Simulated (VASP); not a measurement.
# Gap of SnS2 (Berndtite-2T), level by level, part 7 of 8

How does the gap of SnS2 (Berndtite-2T) depend on the functional? LASPH is on for some levels and off for others; the table marks which. The start is a cell from a database of measured crystal structures.

VASP 6.6.1, plane waves and PAW; the level of theory is named at each step.

So far, least gap on mesh and path (eV): step 2 (bands, level LDA, k 4×4×3) 1.25; step 8 (bands, level HSE06, k 4×4×3) 2.33; step 9 (bands, level B3LYP, k 4×4×3) 2.68; step 10 (bands, level HSEsol, k 4×4×3) 2.23; step 11 (bands, level PBE0, k 4×4×3) 3.01.

The database entry behind the starting cell differs from later determinations by our own check (c about 0.5 % short), so it need not match the best structure at ambient conditions.

## (13) Bands with PBE + SOC

This step: PBE, spin-orbit coupling; plane waves and PAW (Sn_d, S) (VASP 6.6.1).

Spin-orbit coupling needs spinors and the noncollinear program, where each band holds one electron.

INCAR

```
SYSTEM = SnS2
PREC = Accurate
ENCUT = 400
EDIFF = 1E-06
NELM = 100
ISMEAR = 0
SIGMA = 0.02
LREAL = .FALSE.
ALGO = Normal
GGA = PE
LNONCOLLINEAR = .TRUE.
MAGMOM = 0 0 0 0 0 0 0 0 0
NBANDS = 38
GGA_COMPAT = .FALSE.
LASPH = .TRUE.
LSORBIT = .TRUE.
LORBIT = 11
LWAVE = .FALSE.
LCHARG = .FALSE.
KPAR = 4
```

POSCAR

```
SnS2
1.0
    3.6390000000      0.0000000000      0.0000000000
   -1.8195000000      3.1514664444      0.0000000000
    0.0000000000      0.0000000000      5.8680000000
Sn S
1 2
Direct
    0.0000000000      0.0000000000      0.0000000000
    0.3333333333      0.6666666667      0.2500000000
    0.6666666667      0.3333333333      0.7500000000
```

KPOINTS

```
Automatic mesh
0
Gamma
6 6 3
0 0 0
```

KPOINTS_OPT

```
Line mode
16
Line-mode
Reciprocal
  0.00000000   0.00000000   0.00000000 GAMMA
  0.50000000   0.00000000   0.00000000 M

  0.50000000   0.00000000   0.00000000 M
  0.33333333   0.33333333   0.00000000 K

  0.33333333   0.33333333   0.00000000 K
  0.00000000   0.00000000   0.00000000 GAMMA

  0.00000000   0.00000000   0.00000000 GAMMA
  0.00000000   0.00000000   0.50000000 A

  0.00000000   0.00000000   0.50000000 A
  0.50000000   0.00000000   0.50000000 L

  0.50000000   0.00000000   0.50000000 L
  0.33333333   0.33333333   0.50000000 H

  0.33333333   0.33333333   0.50000000 H
  0.00000000   0.00000000   0.50000000 A

  0.50000000   0.00000000   0.50000000 L
  0.50000000   0.00000000   0.00000000 M

  0.33333333   0.33333333   0.00000000 K
  0.33333333   0.33333333   0.50000000 H
```

PAW data sets: Sn_d and S (PBE family, release 64).

Started as:

```bash
$ mpirun -np 4 vasp_ncl
```

Numbers of over 12 decimals in the logs are rounded to 6 here.

Log:

```text
[... set-up lines as in an earlier step ...]
 entering main loop
       N       E                     dE             d eps       ncg     rms          rms(c)
DAV:   1     0.239488162651E+03    0.23949E+03   -0.10135E+04  1444   0.142E+03
DAV:   2     0.234247373246E+02   -0.21606E+03   -0.20513E+03  1362   0.439E+02
DAV:   3    -0.118378005091E+02   -0.35263E+02   -0.34427E+02  1538   0.150E+02
DAV:   4    -0.136235173583E+02   -0.17857E+01   -0.17745E+01  1618   0.378E+01
[...]
DAV:  11    -0.131751224370E+02   -0.17010E-04   -0.19629E-04  1530   0.902E-02    0.394E-02
DAV:  12    -0.131751455139E+02   -0.23077E-04   -0.25215E-05  1456   0.411E-02    0.260E-02
DAV:  13    -0.131751457748E+02   -0.26086E-06   -0.15288E-06  1482   0.136E-02
   1 F= -.13175146E+02 E0= -.13175146E+02  d E =-.182151E-21  mag=    -0.0000    -0.0000    -0.0000
 Start KPOINTS_OPT (optional k-point list driver)
k-point batch [1-17\144]
       N       E                     dE             ncg
DAV:   1     0.167277556728E+04   -0.43013E+04     1432
DAV:   2    -0.207458068508E+04   -0.37474E+04     1362
DAV:   3    -0.268817935095E+04   -0.61360E+03     1576
DAV:   4    -0.271887670412E+04   -0.30697E+02     1510
DAV:   5    -0.271987214039E+04   -0.99544E+00     1846
DAV:   6    -0.271989784034E+04   -0.25700E-01     1748
DAV:   7    -0.271989902487E+04   -0.11845E-02     1960
DAV:   8    -0.271989903261E+04   -0.77332E-05     1548
DAV:   9    -0.271989903276E+04   -0.15650E-06     1056
[...]
k-point batch [137-144\144]
       N       E                     dE             ncg
DAV:   1     0.798564176190E+04   -0.61523E+04      652
DAV:   2     0.627241418550E+04   -0.17132E+04      616
DAV:   3     0.599582597429E+04   -0.27659E+03      718
DAV:   4     0.598236502673E+04   -0.13461E+02      784
DAV:   5     0.598197245130E+04   -0.39258E+00      876
DAV:   6     0.598196390256E+04   -0.85487E-02      818
DAV:   7     0.598196340523E+04   -0.49733E-03      914
DAV:   8     0.598196339846E+04   -0.67769E-05      780
DAV:   9     0.598196339839E+04   -0.71332E-07      546
```

Wall time 2.5 min (4 MPI ranks of AMD EPYC 7R43, shared host); peak memory 1 GiB.

OUTCAR, selected parts (step 13):

```text
  Total        1.8165621      1.8165621      1.6628737      0.0000000      0.0000000      0.0000000
  in kB       43.2489910     43.2489910     39.5899534      0.0000000      0.0000000      0.0000000
  external PRESSURE =      42.0293118 kB  Pullay stress =       0.0000000 kB

 POSITION                                       TOTAL-FORCE (eV/Angst)
 -----------------------------------------------------------------------------------
      0.00000      0.00000      0.00000        -0.000000      0.000000      0.000000
     -0.00000      2.10098      1.46700        -0.000000      0.000000      0.223517
      1.81950      1.05049      4.40100         0.000000      0.000000     -0.223517
 -----------------------------------------------------------------------------------
    total drift:                               -0.000000      0.000000     -0.000000

  FREE ENERGIE OF THE ION-ELECTRON SYSTEM (eV)
  ---------------------------------------------------
  free  energy   TOTEN  =       -13.1751457748 eV

  energy  without entropy=      -13.1751457748  energy(sigma->0) =      -13.17514577

 magnetization (x)
# of ion       s       p       d       tot
------------------------------------------
    1        0.000   0.000   0.000   0.000
    2       -0.000  -0.000   0.000  -0.000
    3        0.000  -0.000   0.000  -0.000
--------------------------------------------------
tot         -0.000  -0.000   0.000  -0.000

 magnetization (y)
# of ion       s       p       d       tot
------------------------------------------
    1        0.000   0.000  -0.000  -0.000
    2        0.000   0.000   0.000   0.000
    3        0.000  -0.000   0.000  -0.000
--------------------------------------------------
tot          0.000   0.000  -0.000  -0.000

 magnetization (z)
# of ion       s       p       d       tot
------------------------------------------
    1       -0.000   0.000   0.000  -0.000
    2        0.000   0.000   0.000   0.000
    3        0.000   0.000   0.000   0.000
--------------------------------------------------
tot         -0.000   0.000   0.000  -0.000

[... 1 part as in an earlier step ...]

[... 2 further parts left out ...]
[key lines of the parts left out:]
E-fermi :   4.9332
```

LASPH is switched on together with spin-orbit coupling, so the change from the scalar run holds both.

The electronic bands at the labelled points (eV, zero at the valence-band top; v1 is the highest filled band, c1 the lowest empty one):

| point | v4 | v3 | v2 | v1 | c1 | c2 | c3 | c4 |
| --- | --- | --- | --- | --- | --- | --- | --- | --- |
| Γ | -0.36 | -0.36 | -0.01 | -0.01 | 1.99 | 1.99 | 3.62 | 3.62 |
| 0.47 of the way | -0.19 | -0.19 | -0.13 | -0.13 | 2.72 | 2.72 | 4.65 | 4.65 |
| M | -1.06 | -1.06 | -0.31 | -0.31 | 1.72 | 1.72 | 4.47 | 4.47 |
| 0.53 of the way | -1.27 | -1.27 | -1.12 | -1.12 | 2.12 | 2.12 | 5.90 | 5.90 |
| K | -1.44 | -1.44 | -1.44 | -1.44 | 2.04 | 2.04 | 6.87 | 6.87 |
| 0.47 of the way | -1.29 | -1.29 | -0.22 | -0.22 | 2.73 | 2.73 | 5.73 | 5.73 |
| Γ | -0.36 | -0.36 | -0.01 | -0.01 | 1.99 | 1.99 | 3.62 | 3.62 |
| 0.47 of the way | -0.33 | -0.33 | -0.29 | -0.29 | 2.62 | 2.62 | 3.66 | 3.66 |
| A | -0.26 | -0.26 | -0.22 | -0.22 | 3.15 | 3.15 | 3.69 | 3.69 |
| 0.53 of the way | -1.29 | -1.29 | -0.44 | -0.44 | 2.26 | 2.26 | 5.13 | 5.13 |
| L | -0.76 | -0.76 | -0.66 | -0.66 | 1.50 | 1.50 | 4.68 | 4.68 |
| 0.53 of the way | -0.57 | -0.57 | -0.39 | -0.39 | 2.46 | 2.46 | 5.22 | 5.22 |
| H | -0.38 | -0.38 | -0.36 | -0.36 | 3.08 | 3.08 | 5.26 | 5.26 |
| 0.47 of the way | -0.83 | -0.83 | -0.78 | -0.78 | 2.77 | 2.77 | 5.36 | 5.36 |
| A | -0.26 | -0.26 | -0.22 | -0.22 | 3.15 | 3.15 | 3.69 | 3.69 |
| jump to L | -0.76 | -0.76 | -0.66 | -0.66 | 1.50 | 1.50 | 4.68 | 4.68 |
| 0.53 of the way | -0.77 | -0.77 | -0.46 | -0.46 | 1.48 | 1.48 | 4.55 | 4.55 |
| M | -1.06 | -1.06 | -0.31 | -0.31 | 1.72 | 1.72 | 4.47 | 4.47 |
| jump to K | -1.44 | -1.44 | -1.44 | -1.44 | 2.04 | 2.04 | 6.87 | 6.87 |
| 0.47 of the way | -0.95 | -0.95 | -0.94 | -0.94 | 2.47 | 2.47 | 6.09 | 6.09 |
| H | -0.38 | -0.38 | -0.36 | -0.36 | 3.08 | 3.08 | 5.26 | 5.26 |

Of the projections kept (Sn, S), the largest for each band there; the rest of the weight can lie on other orbitals:

| point | v4 | v3 | v2 | v1 | c1 | c2 | c3 | c4 |
| --- | --- | --- | --- | --- | --- | --- | --- | --- |
| Γ | S 0.90 | S 0.90 | S 0.92 | S 0.92 | S 0.55 | S 0.55 | Sn 0.68 | Sn 0.68 |
| M | S 0.88 | S 0.88 | S 0.91 | S 0.91 | Sn 0.50 | Sn 0.50 | Sn 0.64 | Sn 0.64 |
| K | S 0.92 | S 0.92 | S 0.92 | S 0.92 | S 0.54 | S 0.54 | S 0.60 | S 0.60 |
| Γ | S 0.90 | S 0.90 | S 0.92 | S 0.92 | S 0.55 | S 0.55 | Sn 0.68 | Sn 0.68 |
| A | S 0.90 | S 0.90 | S 0.90 | S 0.90 | S 0.57 | S 0.57 | Sn 0.69 | Sn 0.69 |
| L | S 0.89 | S 0.89 | S 0.91 | S 0.91 | S 0.51 | S 0.51 | S 0.60 | S 0.60 |

The gap is 1.43 eV, indirect. Against PBE that is +0.01 eV, on another mesh; this run took 2.6 times the core time.

## (14) Starting orbitals for the hybrid with PBE + SOC

Again a semilocal start for the hybrid that follows.

INCAR, as its differences from that of step 13:

```diff
@@ -3,3 +3,3 @@
 ENCUT = 400
-EDIFF = 1E-06
+EDIFF = 1E-05
 NELM = 100
@@ -17,3 +17,3 @@
 LORBIT = 11
-LWAVE = .FALSE.
+LWAVE = .TRUE.
 LCHARG = .FALSE.
```

POSCAR is that of step 13.

KPOINTS

```
Automatic mesh
0
Gamma
4 4 3
0 0 0
```

Started as:

```bash
$ mpirun -np 4 vasp_ncl
```

Log:

```text
[... set-up lines as in an earlier step ...]
 entering main loop
       N       E                     dE             d eps       ncg     rms          rms(c)
DAV:   1     0.236359366706E+03    0.23636E+03   -0.10067E+04   732   0.142E+03
DAV:   2     0.228401313306E+02   -0.21352E+03   -0.20302E+03   708   0.417E+02
DAV:   3    -0.117752601474E+02   -0.34615E+02   -0.33666E+02   810   0.148E+02
DAV:   4    -0.135707290320E+02   -0.17955E+01   -0.17851E+01   828   0.371E+01
DAV:   5    -0.136273831456E+02   -0.56654E-01   -0.56621E-01   982   0.661E+00    0.888E+00
DAV:   6    -0.131319417495E+02    0.49544E+00   -0.66699E-01   990   0.112E+01    0.626E+00
DAV:   7    -0.131064519671E+02    0.25490E-01   -0.32345E-01   868   0.372E+00    0.223E+00
DAV:   8    -0.131058749121E+02    0.57705E-03   -0.26545E-02   946   0.177E+00    0.104E+00
DAV:   9    -0.131062475183E+02   -0.37261E-03   -0.27514E-03   868   0.379E-01    0.302E-01
DAV:  10    -0.131063053556E+02   -0.57837E-04   -0.54894E-04   962   0.242E-01    0.118E-01
DAV:  11    -0.131063233929E+02   -0.18037E-04   -0.19891E-04   798   0.912E-02    0.398E-02
DAV:  12    -0.131063489838E+02   -0.25591E-04   -0.26787E-05   686   0.417E-02    0.249E-02
DAV:  13    -0.131063494606E+02   -0.47678E-06   -0.13856E-06   492   0.146E-02
   1 F= -.13106349E+02 E0= -.13106349E+02  d E =-.116788E-18  mag=     0.0000    -0.0000    -0.0000
 writing wavefunctions
```

Wall time 18 s (4 MPI ranks); peak memory 0.89 GiB; 68 s of CPU time.

OUTCAR, selected parts (step 14):

```text
   k-points           NKPTS =      9   k-points in BZ     NKDIM =      9   number of bands    NBANDS=     38

   NELECT =      26.0000    total number of electrons

 E-fermi :   4.9400

 k-point     1 :       0.0000    0.0000    0.0000
  band No.  band energies     occupation
    ...
     22       4.4290      1.00000
     23       4.4738      1.00000
     24       4.4738      1.00000
     25       4.8213      1.00000
     26       4.8213      1.00000
     27       6.8163      0.00000
     28       6.8163      0.00000
     29       8.4468      0.00000
     30       8.4468      0.00000
     31      10.0806      0.00000
    ...

  Total        2.0644354      2.0644354      1.5330312      0.0000000      0.0000000      0.0000000
  in kB       49.1503977     49.1503977     36.4986440      0.0000000      0.0000000      0.0000000
  external PRESSURE =      44.9331465 kB  Pullay stress =       0.0000000 kB

 POSITION                                       TOTAL-FORCE (eV/Angst)
 -----------------------------------------------------------------------------------
      0.00000      0.00000      0.00000         0.000000      0.000000      0.000000
     -0.00000      2.10098      1.46700        -0.000000     -0.000000      0.186104
      1.81950      1.05049      4.40100         0.000000      0.000000     -0.186104
 -----------------------------------------------------------------------------------
    total drift:                               -0.000000      0.000000      0.000000

  FREE ENERGIE OF THE ION-ELECTRON SYSTEM (eV)
  ---------------------------------------------------
  free  energy   TOTEN  =       -13.1063494606 eV

  energy  without entropy=      -13.1063494606  energy(sigma->0) =      -13.10634946

 Spin-Orbit-Coupling matrix elements
 Ion:    1  E_soc:     -0.0864172
 Ion:    2  E_soc:     -0.0021386
 Ion:    3  E_soc:     -0.0021386

 magnetization (x)
# of ion       s       p       d       tot
------------------------------------------
    1        0.000   0.000   0.000   0.000
    2        0.000   0.000   0.000   0.000
    3       -0.000   0.000   0.000   0.000
--------------------------------------------------
tot         -0.000   0.000   0.000   0.000

 magnetization (y)
# of ion       s       p       d       tot
------------------------------------------
    1        0.000   0.000   0.000   0.000
    2       -0.000  -0.000   0.000  -0.000
    3        0.000   0.000   0.000   0.000
--------------------------------------------------
tot          0.000  -0.000   0.000  -0.000

 magnetization (z)
# of ion       s       p       d       tot
------------------------------------------
    1        0.000   0.000   0.000   0.000
    2        0.000   0.000   0.000   0.000
    3        0.000   0.000   0.000   0.000
--------------------------------------------------
tot          0.000   0.000   0.000   0.000

[... 7 parts as in an earlier step ...]

[... 9 further parts left out ...]
```

This step gave:

```
irreducible k-points           : 9
free energy (TOTEN)            : -13.11 eV
Fermi energy                   : 4.94 eV
pressure                       : 4.493 GPa
valence top at k               : 0, 0, 0
least direct gap at k          : 0.5, 0, 0.3333
gap on the k-mesh              : 1.434 eV
least direct gap on the k-mesh : 1.989 eV
```

On-site spin-orbit energy by atom:

| atom | on-site spin-orbit energy (eV) |
| --- | --- |
| Sn1 | -0.0864 |
| S2 | -0.0021 |
| S3 | -0.0021 |

Force by atom:

| atom | x (eV/Å) | y (eV/Å) | z (eV/Å) | size |
| --- | --- | --- | --- | --- |
| Sn1 | 0.000 | 0.000 | 0.000 | 0.000 |
| S2 | 0.000 | 0.000 | 0.186 | 0.186 |
| S3 | 0.000 | 0.000 | -0.186 | 0.186 |

The run ends at a pressure of 4.49 GPa, with forces up to 0.19 eV/Å.

[end of part 7 of 8]

[Lines on the potential files, build, host, timing and source positions are cut from VASP's logs without a mark.]

[Logs are printed without paths, hosts, clocks, repeated set-up lines and the standing remarks that a program may print on its own settings, such as how far it seeks lower states.]

[Hosts, paths, dates, database ids (printed as entryN), source tags and the programs' standing remarks are cut or masked in the printed files.]

[A measured line is paired with the nearest computed mode of its activity, which favours agreement.]

[In band tables of VASP the shares of atoms and orbitals are scaled to a sum of 1 inside the atoms' spheres.]
